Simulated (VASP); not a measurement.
# Na₂S: restarted molecular dynamics, 2 variants

Na₂S, Fm-3m (no. 225), 12 atoms in the cell. PBE, molecular dynamics; PAW potentials S, Na (PBE set).

| Restart from | Temperature at the end (K) | The same without a restart (K) | Potential energy at the end (eV/atom) | The same without a restart (eV/atom) | Electronic steps in the first step after the restart | Time (s) |
|---|---|---|---|---|---|---|
| CONTCAR with velocities, WAVECAR read | 727.0 | 727.0 | -3.23909 | -3.23909 | 4 | 119 |
| CONTCAR with velocities, no WAVECAR | 727.0 | 727.0 | -3.23909 | -3.23909 | 16 | 122 |

Limits: 120 fs of 12 atoms are too short for converged averages.

## Input of the first row

INCAR.step1:
```
SYSTEM = Na2S
GGA = PE
PREC = Normal
ENCUT = 260
EDIFF = 1E-6
NELMIN = 4
NELM = 60
ALGO = Normal
LREAL = Auto
LASPH = .True.
ISMEAR = 0
SIGMA = 0.05
ISYM = 0
LWAVE = .True.
LCHARG = .False.
IBRION = 0
NSW = 30
POTIM = 2.0
TEBEG = 1600
ISIF = 2
RANDOM_SEED = 106011 0 0
MDALGO = 1
ANDERSEN_PROB = 0.0
KPAR = 2
```

INCAR.step2, as INCAR.step1 but for:
```
- LWAVE = .True.
+ LWAVE = .False.
```

KPOINTS:
```
k-points
0
Monkhorst-Pack
  2 2 2
```

POSCAR.step1:
```
Na2S
1.0
    6.5470000000      0.0000000000      0.0000000000
    0.0000000000      6.5470000000      0.0000000000
    0.0000000000      0.0000000000      6.5470000000
S Na
4 8
Direct
    0.0000000000      0.0000000000      0.0000000000
    0.0000000000      0.5000000000      0.5000000000
    0.5000000000      0.0000000000      0.5000000000
    0.5000000000      0.5000000000      0.0000000000
    0.2500000000      0.2500000000      0.7500000000
    0.2500000000      0.7500000000      0.7500000000
    0.2500000000      0.7500000000      0.2500000000
    0.2500000000      0.2500000000      0.2500000000
    0.7500000000      0.2500000000      0.2500000000
    0.7500000000      0.7500000000      0.2500000000
    0.7500000000      0.7500000000      0.7500000000
    0.7500000000      0.2500000000      0.7500000000
```

Commands (each step's output is kept before the next begins):
```
cat potpaw_PBE.64/S/POTCAR potpaw_PBE.64/Na/POTCAR > POTCAR
cp INCAR.step1 INCAR
cp POSCAR.step1 POSCAR
mpirun -np 2 vasp_std > vasp.out
cp CONTCAR POSCAR
cp INCAR.step2 INCAR
mpirun -np 2 vasp_std > vasp.out
```

Changes of the last row against the first:
```
(step 1)
- LWAVE = True
+ LWAVE = False
```

VASP 6.6.1 took 119 s on 2 cores (AMD EPYC 7R13 (Zen 3)), a shared host.
